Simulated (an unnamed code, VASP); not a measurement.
# H4C (I-43m) in two plane-wave programs

Wanted: the spread between two codes on one cell, functional and k mesh. The cell is taken from a series of runs on this material, whose earlier steps may have relaxed, scaled, displaced or heated it; both programs get it as it stands.

Program: the unnamed code. Level of theory: plane waves, with VASP 6.6.1 beside it; PBE. Results are calculated unless marked as measured.

## Step 1: The structure

The structure is cubic, space group I-43m (No. 217). The conventional cell has a = 4.958 Å, b = 4.958 Å, c = 4.958 Å, α = 90.00°, β = 90.00°, γ = 90.00°. Nearest to H lie 1 C at 1.09 Å. Nearest to C lie 4 H at 1.09 Å. Farther neighbours are not listed.

Coordinates:

```xyz
5
Lattice="-2.4789 2.4789 2.4789 2.4789 -2.4789 2.4789 2.4789 2.4789 -2.4789" Properties=species:S:1:pos:R:3 pbc="T T T"
H     1.8501    1.8501    3.1078
H     0.6289    4.3290   -0.6289
H     4.3290    0.6289   -0.6289
H     0.6289    0.6289    0.6289
C     0.0000    0.0000    0.0000
```

## Step 2: VASP: relaxation of cell and atoms, PBE

The relaxed volume is the usual yardstick between codes: in a stiff, nearly cubic crystal its relative difference is about their pressure difference at one cell divided by the bulk modulus.

Lines of VASP's logs that name or quote its potential files are left out.

Input file INCAR:

```
SYSTEM = H4C
PREC = Accurate
ENCUT = 600
EDIFF = 1E-07
NELM = 120
ISMEAR = -1
SIGMA = 0.01
LREAL = .FALSE.
ALGO = Normal
GGA = PE
NBANDS = 10
LORBIT = 11
LWAVE = .FALSE.
LCHARG = .FALSE.
ISIF = 3
IBRION = 2
NSW = 80
EDIFFG = -0.005
LASPH = .TRUE.
GGA_COMPAT = .FALSE.
NELMIN = 4
EFERMI = MIDGAP
KPAR = 2
```

Input file POSCAR:

```
H4C
1.0
   -2.4789250000      2.4789250000      2.4789250000
    2.4789250000     -2.4789250000      2.4789250000
    2.4789250000      2.4789250000     -2.4789250000
H C
4 1
Direct
    0.9999997983      0.9999997983      0.7463126153
    0.7463128170      0.0000000000      0.9999997983
    0.0000000000      0.7463128170      0.9999997983
    0.2536869813      0.2536869813      0.2536869813
    0.0000000000      0.0000000000      0.0000000000
```

Input file KPOINTS:

```
Automatic mesh
0
Gamma
8 8 8
0 0 0
```

The projector-augmented-wave data sets are H and C (PBE family, release 64).

Started as:

```console
$ mpirun -np 2 vasp_std
```

Numbers of over 12 decimals in the logs are rounded to 6 here.

The log of the run:

```text
[banner, memory and clock lines left out]
running    2 mpi-ranks, on    1 nodes
 distrk:  each k-point on    1 cores,    2 groups
 distr:  one band on    1 cores,    1 groups

 POSCAR found type information on POSCAR H C
 POSCAR found :  2 types and       5 ions
 LDA part: xc-table for (Slater+PW92), standard interpolation
 POSCAR, INCAR and KPOINTS ok, starting setup
 FFT: planning ... GRIDC
 FFT: planning ... GRID_SOFT
 FFT: planning ... GRID
 WAVECAR not read
 entering main loop
       N       E                     dE             d eps       ncg     rms          rms(c)
DAV:   1     0.105018207097E+02    0.10502E+02   -0.36545E+03   580   0.725E+02
DAV:   2    -0.247056131038E+02   -0.35207E+02   -0.32744E+02   668   0.115E+02
DAV:   3    -0.274400358850E+02   -0.27344E+01   -0.27291E+01   810   0.334E+01
DAV:   4    -0.274700771580E+02   -0.30041E-01   -0.30036E-01   746   0.387E+00
DAV:   5    -0.274701829854E+02   -0.10583E-03   -0.10583E-03   790   0.194E-01    0.882E+00
DAV:   6    -0.245321473023E+02    0.29380E+01   -0.83684E+00   622   0.139E+01    0.430E+00
DAV:   7    -0.241496188486E+02    0.38253E+00   -0.92075E-01   736   0.506E+00    0.227E+00
DAV:   8    -0.240725927953E+02    0.77026E-01   -0.12396E-01   676   0.221E+00    0.244E-01
DAV:   9    -0.240741345706E+02   -0.15418E-02   -0.23117E-03   628   0.312E-01    0.152E-01
DAV:  10    -0.240754942132E+02   -0.13596E-02   -0.98520E-04   590   0.312E-01    0.269E-02
DAV:  11    -0.240755045420E+02   -0.10329E-04   -0.67784E-05   674   0.598E-02    0.891E-03
DAV:  12    -0.240755087619E+02   -0.42199E-05   -0.66637E-06   620   0.225E-02    0.153E-03
DAV:  13    -0.240755087801E+02   -0.18147E-07   -0.29453E-07   762   0.426E-03
   1 F= -.24075509E+02 E0= -.24075509E+02  d E =-.240755E+02
 curvature:   0.00 expect dE= 0.000E+00 dE for cont linesearch  0.000E+00
 trial: gam= 0.00000 g(F)=  0.102E-01 g(S)=  0.292E-02 ort = 0.000E+00 (trialstep = 0.100E+01)
 search vector abs. value=  0.131E-01
 bond charge predicted
       N       E                     dE             d eps       ncg     rms          rms(c)
DAV:   1    -0.240752358145E+02    0.27295E-03   -0.18062E-01   614   0.364E+00    0.181E-01
DAV:   2    -0.240749312583E+02    0.30456E-03   -0.22197E-03   702   0.367E-01    0.108E-01
DAV:   3    -0.240749275411E+02    0.37172E-05   -0.54070E-04   686   0.137E-01    0.511E-02
DAV:   4    -0.240749262033E+02    0.13378E-05   -0.14824E-04   634   0.601E-02    0.228E-02
DAV:   5    -0.240749201759E+02    0.60273E-05   -0.24129E-05   630   0.257E-02    0.481E-03
DAV:   6    -0.240749204747E+02   -0.29882E-06   -0.12604E-06   660   0.887E-03    0.211E-03
DAV:   7    -0.240749205084E+02   -0.33640E-07   -0.12000E-07   638   0.243E-03
   2 F= -.24074921E+02 E0= -.24074921E+02  d E =0.588272E-03
 trial-energy change:    0.000588  1 .order    0.000419   -0.013104    0.013942
 step:   0.4751(harm=  0.4845)  dis= 0.00304  next Energy=   -24.078604 (dE=-0.310E-02)
 bond charge predicted
       N       E                     dE             d eps       ncg     rms          rms(c)
DAV:   1    -0.240786781461E+02   -0.37577E-02   -0.49725E-02   614   0.191E+00    0.938E-02
DAV:   2    -0.240786040174E+02    0.74129E-04   -0.60071E-04   710   0.195E-01    0.567E-02
DAV:   3    -0.240786061382E+02   -0.21208E-05   -0.15349E-04   670   0.719E-02    0.258E-02
DAV:   4    -0.240786058868E+02    0.25144E-06   -0.41966E-05   624   0.321E-02    0.125E-02
DAV:   5    -0.240786062693E+02   -0.38248E-06   -0.63751E-06   632   0.135E-02    0.250E-03
DAV:   6    -0.240786061430E+02    0.12627E-06   -0.32069E-07   636   0.449E-03    0.113E-03
DAV:   7    -0.240786061409E+02    0.20851E-08   -0.28397E-08   328   0.127E-03
   3 F= -.24078606E+02 E0= -.24078606E+02  d E =-.309736E-02
 curvature:  -0.24 expect dE=-0.125E-05 dE for cont linesearch -0.295E-08
 trial: gam= 0.00136 g(F)=  0.947E-06 g(S)=  0.420E-05 ort =-0.126E-04 (trialstep = 0.895E+00)
 search vector abs. value=  0.514E-05
 reached required accuracy - stopping structural energy minimisation
```

Parts of OUTCAR (step 2):

```text
ion  position               nearest neighbor table
   1  1.000  1.000  0.746-   5 1.09
   2  0.746  0.000  1.000-   5 1.09
   3  0.000  0.746  1.000-   5 1.09
   4  0.254  0.254  0.254-   5 1.09
   5  0.000  0.000  0.000-   4 1.09   3 1.09   2 1.09   1 1.09

  LATTYP: Found a body centered cubic cell.
 ALAT       =     4.9578500000

 Subroutine GETGRP returns: Found 24 space group operations
 (whereof 24 operations were pure point group operations)

The static configuration has the point symmetry T_d .

 Found     29 irreducible k-points:

   k-points           NKPTS =     29   k-points in BZ     NKDIM =     29   number of bands    NBANDS=     10

   dimension x,y,z NGX =    36 NGY =   36 NGZ =   36
   dimension x,y,z NGXF=    72 NGYF=   72 NGZF=   72

   ENCUT  =  600.0 eV  44.10 Ry    6.64 a.u.   8.58  8.58  8.58*2*pi/ulx,y,z

   NELECT =       8.0000    total number of electrons

 k-points in reciprocal lattice and weights: Automatic mesh
   0.00000000  0.00000000  0.00000000       0.002
   0.12500000  0.00000000  0.00000000       0.023
   0.25000000  0.00000000  0.00000000       0.023
   0.37500000  0.00000000  0.00000000       0.023
   0.50000000  0.00000000  0.00000000       0.012
   0.12500000  0.12500000  0.00000000       0.047
   0.25000000  0.12500000  0.00000000       0.094
   0.37500000  0.12500000  0.00000000       0.094
   0.25000000  0.25000000  0.00000000       0.047
[...]
0.50000000  0.50000000  0.37500000       0.023
   0.50000000  0.50000000  0.50000000       0.002

 average (electrostatic) potential at core
       1 -39.5298       2 -39.5298       3 -39.5298       4 -39.5298       5 -55.9485

 E-fermi :  -3.1616

 k-point     1 :       0.0000    0.0000    0.0000
  band No.  band energies     occupation
      1     -15.1248      2.00000
      2      -6.9841      2.00000
      3      -6.9841      2.00000
      4      -6.9841      2.00000
      5       0.6608      0.00000
      6       5.4576      0.00000
      7       5.4576      0.00000
      8       5.4576      0.00000
      9       9.5163      0.00000
    ...

 k-point     2 :       0.1250    0.0000    0.0000
  band No.  band energies     occupation
      1     -15.0947      2.00000
      2      -7.1061      2.00000
      3      -7.0231      2.00000
      4      -6.9859      2.00000
      5       0.9213      0.00000
      6       5.2149      0.00000
      7       5.3092      0.00000
      8       5.7463      0.00000
      9       8.4387      0.00000
    ...

 k-point     3 :       0.2500    0.0000    0.0000
  band No.  band energies     occupation
      1     -15.0202      2.00000
      2      -7.3867      2.00000
      3      -7.1152      2.00000
      4      -6.9908      2.00000
      5       1.5817      0.00000
      6       4.7519      0.00000
      7       4.8210      0.00000
      8       6.5615      0.00000
      9       8.1461      0.00000
    ...

  Total       -0.0120513     -0.0120513     -0.0120513      0.0000000      0.0000000      0.0000000
  in kB       -0.3154998     -0.3154998     -0.3154998      0.0000000      0.0000000      0.0000000
  external PRESSURE =      -0.3154998 kB  Pullay stress =       0.0000000 kB

  energy-cutoff  :      600.00
  volume of cell :       61.20
      direct lattice vectors                 reciprocal lattice vectors
    -2.482536188  2.482536188  2.482536188     0.000000000  0.201406933  0.201406933
     2.482536188 -2.482536188  2.482536188     0.201406933  0.000000000  0.201406933
     2.482536188  2.482536188 -2.482536188     0.201406933  0.201406933  0.000000000

 POSITION                                       TOTAL-FORCE (eV/Angst)
 -----------------------------------------------------------------------------------
      1.84969      1.84969      3.11538        -0.001279     -0.001279      0.001279
      0.63284      4.33223     -0.63284         0.001279     -0.001279     -0.001279
      4.33223      0.63284     -0.63284        -0.001279      0.001279     -0.001279
      0.63284      0.63284      0.63284         0.001279      0.001279      0.001279
      0.00000     -0.00000      0.00000         0.000000      0.000000     -0.000000
 -----------------------------------------------------------------------------------
    total drift:                                0.000124      0.000124     -0.000001

  FREE ENERGIE OF THE ION-ELECTRON SYSTEM (eV)
  ---------------------------------------------------
  free  energy   TOTEN  =       -24.0786061409 eV

  energy  without entropy=      -24.0786061409  energy(sigma->0) =      -24.07860614

 reached required accuracy - stopping structural energy minimisation

 total charge
# of ion       s       p       d       tot
------------------------------------------
    1        0.639   0.045   0.000   0.684
    2        0.639   0.045   0.000   0.684
    3        0.639   0.045   0.000   0.684
    4        0.639   0.045   0.000   0.684
    5        0.839   1.808   0.000   2.648
--------------------------------------------------
tot          3.396   1.987   0.000   5.383

[... 3 further parts left out ...]
```

## Step 3: unnamed code: relaxation of cell and atoms, PBE

The unnamed code runs on its default PAW (the set named soft_2) files.

The same cell, functional, mesh and smearing now go to the unnamed code.

Input file input.yaml:

```yaml
crystal:
  lattice:
    - [-2.4789247, 2.4789247, 2.4789247]
    - [2.4789247, -2.4789247, 2.4789247]
    - [2.4789247, 2.4789247, -2.4789247]
  atoms:
    - { symbol: H, position: [1.0, 1.0, 0.74631287] }
    - { symbol: H, position: [0.74631287, 0.0, 1.0] }
    - { symbol: H, position: [0.0, 0.74631287, 1.0] }
    - { symbol: H, position: [0.25368713, 0.25368713, 0.25368713] }
    - { symbol: C, position: [0.0, 0.0, 0.0] }
basis:
  ecutwfc: 420
  xc_grid: 2
hamiltonian:
  xc: pbe
kpoints:
  mp_grid: { grid: [8, 8, 8] }
scf:
  occupations: { method: fermi_dirac, width: 0.01 }
  max_iter: 150
output:
  forces: true
  stress: true
relax:
  f_tol: 0.01
  max_steps: 60
  cell: {}
checkpoint:
  write: "../pbe.run"
  compress: false
  write_wavefunctions: false
  write_every: 100000
```

Started as:

```console
$ dft run input.yaml --threads 1 --pin off --max-ram 2355MiB --backend cpu --events-out ev --progress --plain --runs-dir out
```

The log of the run:

```text
Engine: dft, x86_64-unknown-linux-gnu
Pseudopotentials: kind: paw
Pseudopotential: H, paw, valence charge 1, recommended cutoff 420 eV (normal), H.paw
Pseudopotential: C, paw, valence charge 4, recommended cutoff 420 eV (normal), C.paw
Functional definition: PBE
  parameter kappa = 0.804
  parameter beta = 0.066725
  exchange = pbe_x(kappa = kappa, mu = beta*pi^2/3)
  correlation = pbe_c(beta = beta)
Crystal: 5 atoms, lattice volume = 60.933 Å³
Basis set: ecut = 420 eV, 1205 PW (Γ), exchange–correlation on 60×60×60 points (8 copies of the dense FFT grid, shifted against one another)
Bands: 9, of which v1, the nominal top of the filled ones, is band 4 counted from 1 (3 counted from 0)
Symmetry: 24 space group operations
Space group: I-43m (ITA 217), of the structure as read, at distance tolerance 3.9e-5 Å
k-points: 29 of 512 (time reversal used)
Non-local potential: H, projectors of the file, l = 0: 2, l = 1: 1
Non-local potential: C, projectors of the file, l = 0: 2, l = 1: 2, l = 2: 1
PAW form: soft (Blöchl's): semilocal exchange-correlation on the pseudo side does not see the compensation charge
PAW one-centre angular grid: H, 110 points (default); XC on 64 Gauss nodes
PAW one-centre angular grid: C, 110 points (default); XC on 64 Gauss nodes
Initial density: superposition of atomic densities (neutral atoms: chi_scale 0, normalization atom), corrected by the library's trained network
Initial wavefunctions: pseudopotential atomic-orbital guess
Functional: x = pbe(κ = 0.804, μ = 0.219515), c = pbe(β = 0.066725)
SCF iter   1: F=—  HF=-315.735271 eV  |F-HF|=—  |Δ(HF+E_count)|=         —  Δρ=1.21e-3  dr2=3.74e-4  ethr=1.77e-3  ⟨swp⟩=4.8  Hψ=1805  notcnv=0
preconditioner: auto → none  [insulator: Δε(μ)=7.691 eV  Ē_g=14.606 eV  σ=0.010 eV  W_gap=1.00  n_scr=12 (ndim 8)  ℏωp=13.5 eV  f_vac=0.236  D(μ)=0.00/eV (n_scr^D=0)  ε∞_Penn≈1.8]
SCF iter   2: F=—  HF=-315.736441 eV  |F-HF|=—  |Δ(HF+E_count)|=   1.17e-3  Δρ=6.35e-4  dr2=1.10e-4  ethr=4.67e-6  ⟨swp⟩=2.0  Hψ=725  notcnv=0  defer=29
SCF iter   3: F=—  HF=-315.736815 eV  |F-HF|=—  |Δ(HF+E_count)|=   3.74e-4  Δρ=2.11e-4  dr2=3.12e-5  ethr=1.38e-6  ⟨swp⟩=2.0  Hψ=436  notcnv=0  defer=29
SCF iter   4: F=—  HF=-315.736810 eV  |F-HF|=—  |Δ(HF+E_count)|=   4.81e-6  Δρ=8.41e-5  dr2=2.00e-6  ethr=3.90e-7  ⟨swp⟩=2.1  Hψ=327  notcnv=0  defer=29
SCF iter   5: F=—  HF=-315.736810 eV  |F-HF|=—  |Δ(HF+E_count)|=   4.55e-7  Δρ=4.97e-5  dr2=7.17e-7  ethr=2.51e-8  ⟨swp⟩=1.0  Hψ=235  notcnv=0  defer=29
SCF iter   6: F=-315.736810 eV  HF=-315.736810 eV  |F-HF|=4.64e-9  |Δ(HF+E_count)|=   3.05e-8  Δρ=9.77e-6  dr2=1.99e-8  ethr=1.25e-9  ⟨swp⟩=3.0  Hψ=943  notcnv=0
SCF 1 converged in 6 iterations: F = -315.736810 eV  dr2 = 1.99e-8
  greatest PAW one-centre occupation: 0.660 electrons in one spin orbital (limit 2), on the C atom at site 4 (counted from 0), in its partial waves of l = 0
relax step   1: F+E_penalty+E_count = -315.73680978 eV  Δ(F+E_penalty+E_count) = +0.000e0 eV  max|allowed force component| = 1.222e-1 eV/Å  Δτ_max = 0.0000 Å  P = +0.889 GPa  Ω = 60.933 Å³  (6 SCF iters, dr2 threshold 1.00e-7 eV, accepted)
[...]
relax step   2: F+E_penalty+E_count = -315.73887793 eV  Δ(F+E_penalty+E_count) = -2.068e-3 eV  max|allowed force component| = 3.568e-2 eV/Å  Δτ_max = 0.0023 Å  P = +0.304 GPa  Ω = 61.302 Å³  energy of the carried Pulay correction = -5.697e-4 eV  (4 SCF iters, dr2 threshold 5.00e-7 eV, accepted)
[...]
relax step   3: F+E_penalty+E_count = -315.73854912 eV  Δ(F+E_penalty+E_count) = +3.288e-4 eV  max|allowed force component| = 2.953e-3 eV/Å  Δτ_max = 0.0008 Å  P = +0.028 GPa  Ω = 61.784 Å³  energy of the carried Pulay correction = -1.306e-3 eV  (4 SCF iters, dr2 threshold 2.31e-7 eV, accepted)
[...]
relax step   4: F+E_penalty+E_count = -315.73812261 eV  Δ(F+E_penalty+E_count) = +4.265e-4 eV  max|allowed force component| = 6.570e-3 eV/Å  Δτ_max = 0.0017 Å  P = -0.011 GPa  Ω = 62.114 Å³  energy of the carried Pulay correction = -1.807e-3 eV  (6 SCF iters, accepted)
[...]
relax step   5: F+E_penalty+E_count = -315.73725313 eV  Δ(F+E_penalty+E_count) = +8.695e-4 eV  max|allowed force component| = 2.911e-3 eV/Å  Δτ_max = 0.0038 Å  P = -0.018 GPa  Ω = 62.735 Å³  energy of the carried Pulay correction = -2.744e-3 eV  (7 SCF iters, accepted)
[...]
relax step   6: F+E_penalty+E_count = -315.74023625 eV  Δ(F+E_penalty+E_count) = -2.983e-3 eV  max|allowed force component| = 4.262e-3 eV/Å  Δτ_max = 0.0000 Å  P = +0.023 GPa  Ω = 62.735 Å³  stress off target by 2.27e-2 GPa  SCF on the basis re-selected at this cell (its energy is not comparable with the rows above)  (5 SCF iters)
basis re-selected at this cell: Δ(F+E_penalty+E_count) = -2.983e-3 eV, ΔP = +0.041 GPa vs the last step (what re-selecting the basis moved, of the pressure what is left beyond the Pulay correction that the steps carried, after the strain that the cell walked since its last selection, with what the two solves' SCF thresholds leave and, on support functions, any second-order correction that the steps lacked; it is no m [...]
SCF converged after 5 iterations
Free energy (F): -315.740236 eV
Harris-Foulkes:  -315.740236 eV  (|F-HF|=4.53e-10)
Internal energy: -315.740236 eV  (E = F + TS)
E sigma→0 (E₀):  -315.740236 eV
Fermi energy:    -2.747638 eV
--- Per-component energies (eV) ---
  E_band       = -70.378103
  E_kinetic    = 146.345036
  E_local      = -369.716003  (includes V_loc(G=0)·N_el)
  E_nonlocal   = 33.971058
  E_hartree    = 117.355124
  E_xc         = -84.116663
  E_vxc        = -105.848677  (∫ρ·V_xc dr)
  E_paw        = -101.788158  (= ΣΔE_a)
  E_vpaw       = -9.834330  (= ΣTr[D̂ρ^β])
  E_aug_tail   = -0.005446  (compensation charges beyond the density's cutoff)
  E_ewald      = -57.785184
  E_smearing   = -0.000000  (= −TS)
  E_closure    = -0.000000  (closes the sum)
  Σ components = -315.740236   (vs F -315.740236, Δ=0.00e0)
--- Forces (eV/Å), atoms counted from 1 ---
  atom   1  H      0.00426183     0.00426183    -0.00426183
  atom   2  H     -0.00426183     0.00426183     0.00426183
  atom   3  H      0.00426183    -0.00426183     0.00426183
  atom   4  H     -0.00426183    -0.00426183    -0.00426183
  atom   5  C      0.00000000     0.00000000     0.00000000
  max |Σ_I F_I| component: 4.13e-17 eV/Å
--- Stress (GPa, compression-positive) ---
        0.022654      -0.000000       0.000000
        0.000000       0.022654       0.000000
        0.000000       0.000000       0.022654
  P = ⅓ Tr σ = 0.0227 GPa (0.227 kbar)
--- Relaxed structure (5 steps of the walk, 5 accepted, 1 SCFs on fresh bases) ---
  F+E_penalty+E_count = -315.74023625 eV   max|allowed force component| = 4.262e-3 eV/Å   (the final SCF, on the basis selected at the relaxed cell)
  cell:  # Å, volume = 62.7349 Å³
    - [-2.503128, 2.503128, 2.503128]
    - [2.503128, -2.503128, 2.503128]
    - [2.503128, 2.503128, -2.503128]
  atoms:
    - { symbol: H, position: [1.0, 1.0, 0.747233] }
    - { symbol: H, position: [0.747233, 0.0, 1.0] }
    - { symbol: H, position: [0.0, 0.747233, 1.0] }
    - { symbol: H, position: [0.252767, 0.252767, 0.252767] }
    - { symbol: C, position: [0, 0, 0] }
```

Wall time 2.9 s (1 thread of AMD EPYC 9R45 (Zen 5), shared host); peak memory 0.37 GiB.

## Step 4: Comparison

Known differences besides the potentials themselves: the cutoff is 420 eV in the unnamed code and 600 eV in VASP; the unnamed code adds a Pulay correction to the stress that steers its cell, VASP none. Total energies have different zeros and are not compared.

Both answers:

| quantity | unnamed code | VASP | difference |
| --- | --- | --- | --- |
| volume (Å³) | 62.73 | 61.20 | +2.51 % |
| edge a after relaxation, in the typed setting (Å) | 4.335 | 4.300 | +0.83 % |

## Step 5: Summary of results

```json
{"difference in volume (relaxation of cell and atoms, PBE)": "2.5 %"}
```

**Reading.** The difference in volume is 2.5 % (relaxation of cell and atoms, PBE), beyond the 1.2 % picked in this series as the mark of a large difference, as far as the stopping tolerances let one tell. What causes the difference of the relaxation of cell and atoms, PBE pair stays open here. How closely two codes agree says nothing of how well the functional describes the real material.

[Lines on the potential files, build, host, timing and source positions are cut from VASP's logs without a mark.]

[Logs are printed without paths, hosts, clocks, repeated set-up lines and the standing remarks that a program may print on its own settings, such as how far it seeks lower states.]

[Hosts, paths, dates, database ids (printed as entryN), source tags and the programs' standing remarks are cut or masked in the printed files.]

[VASP runs that did not converge can be left out without a line of their own.]
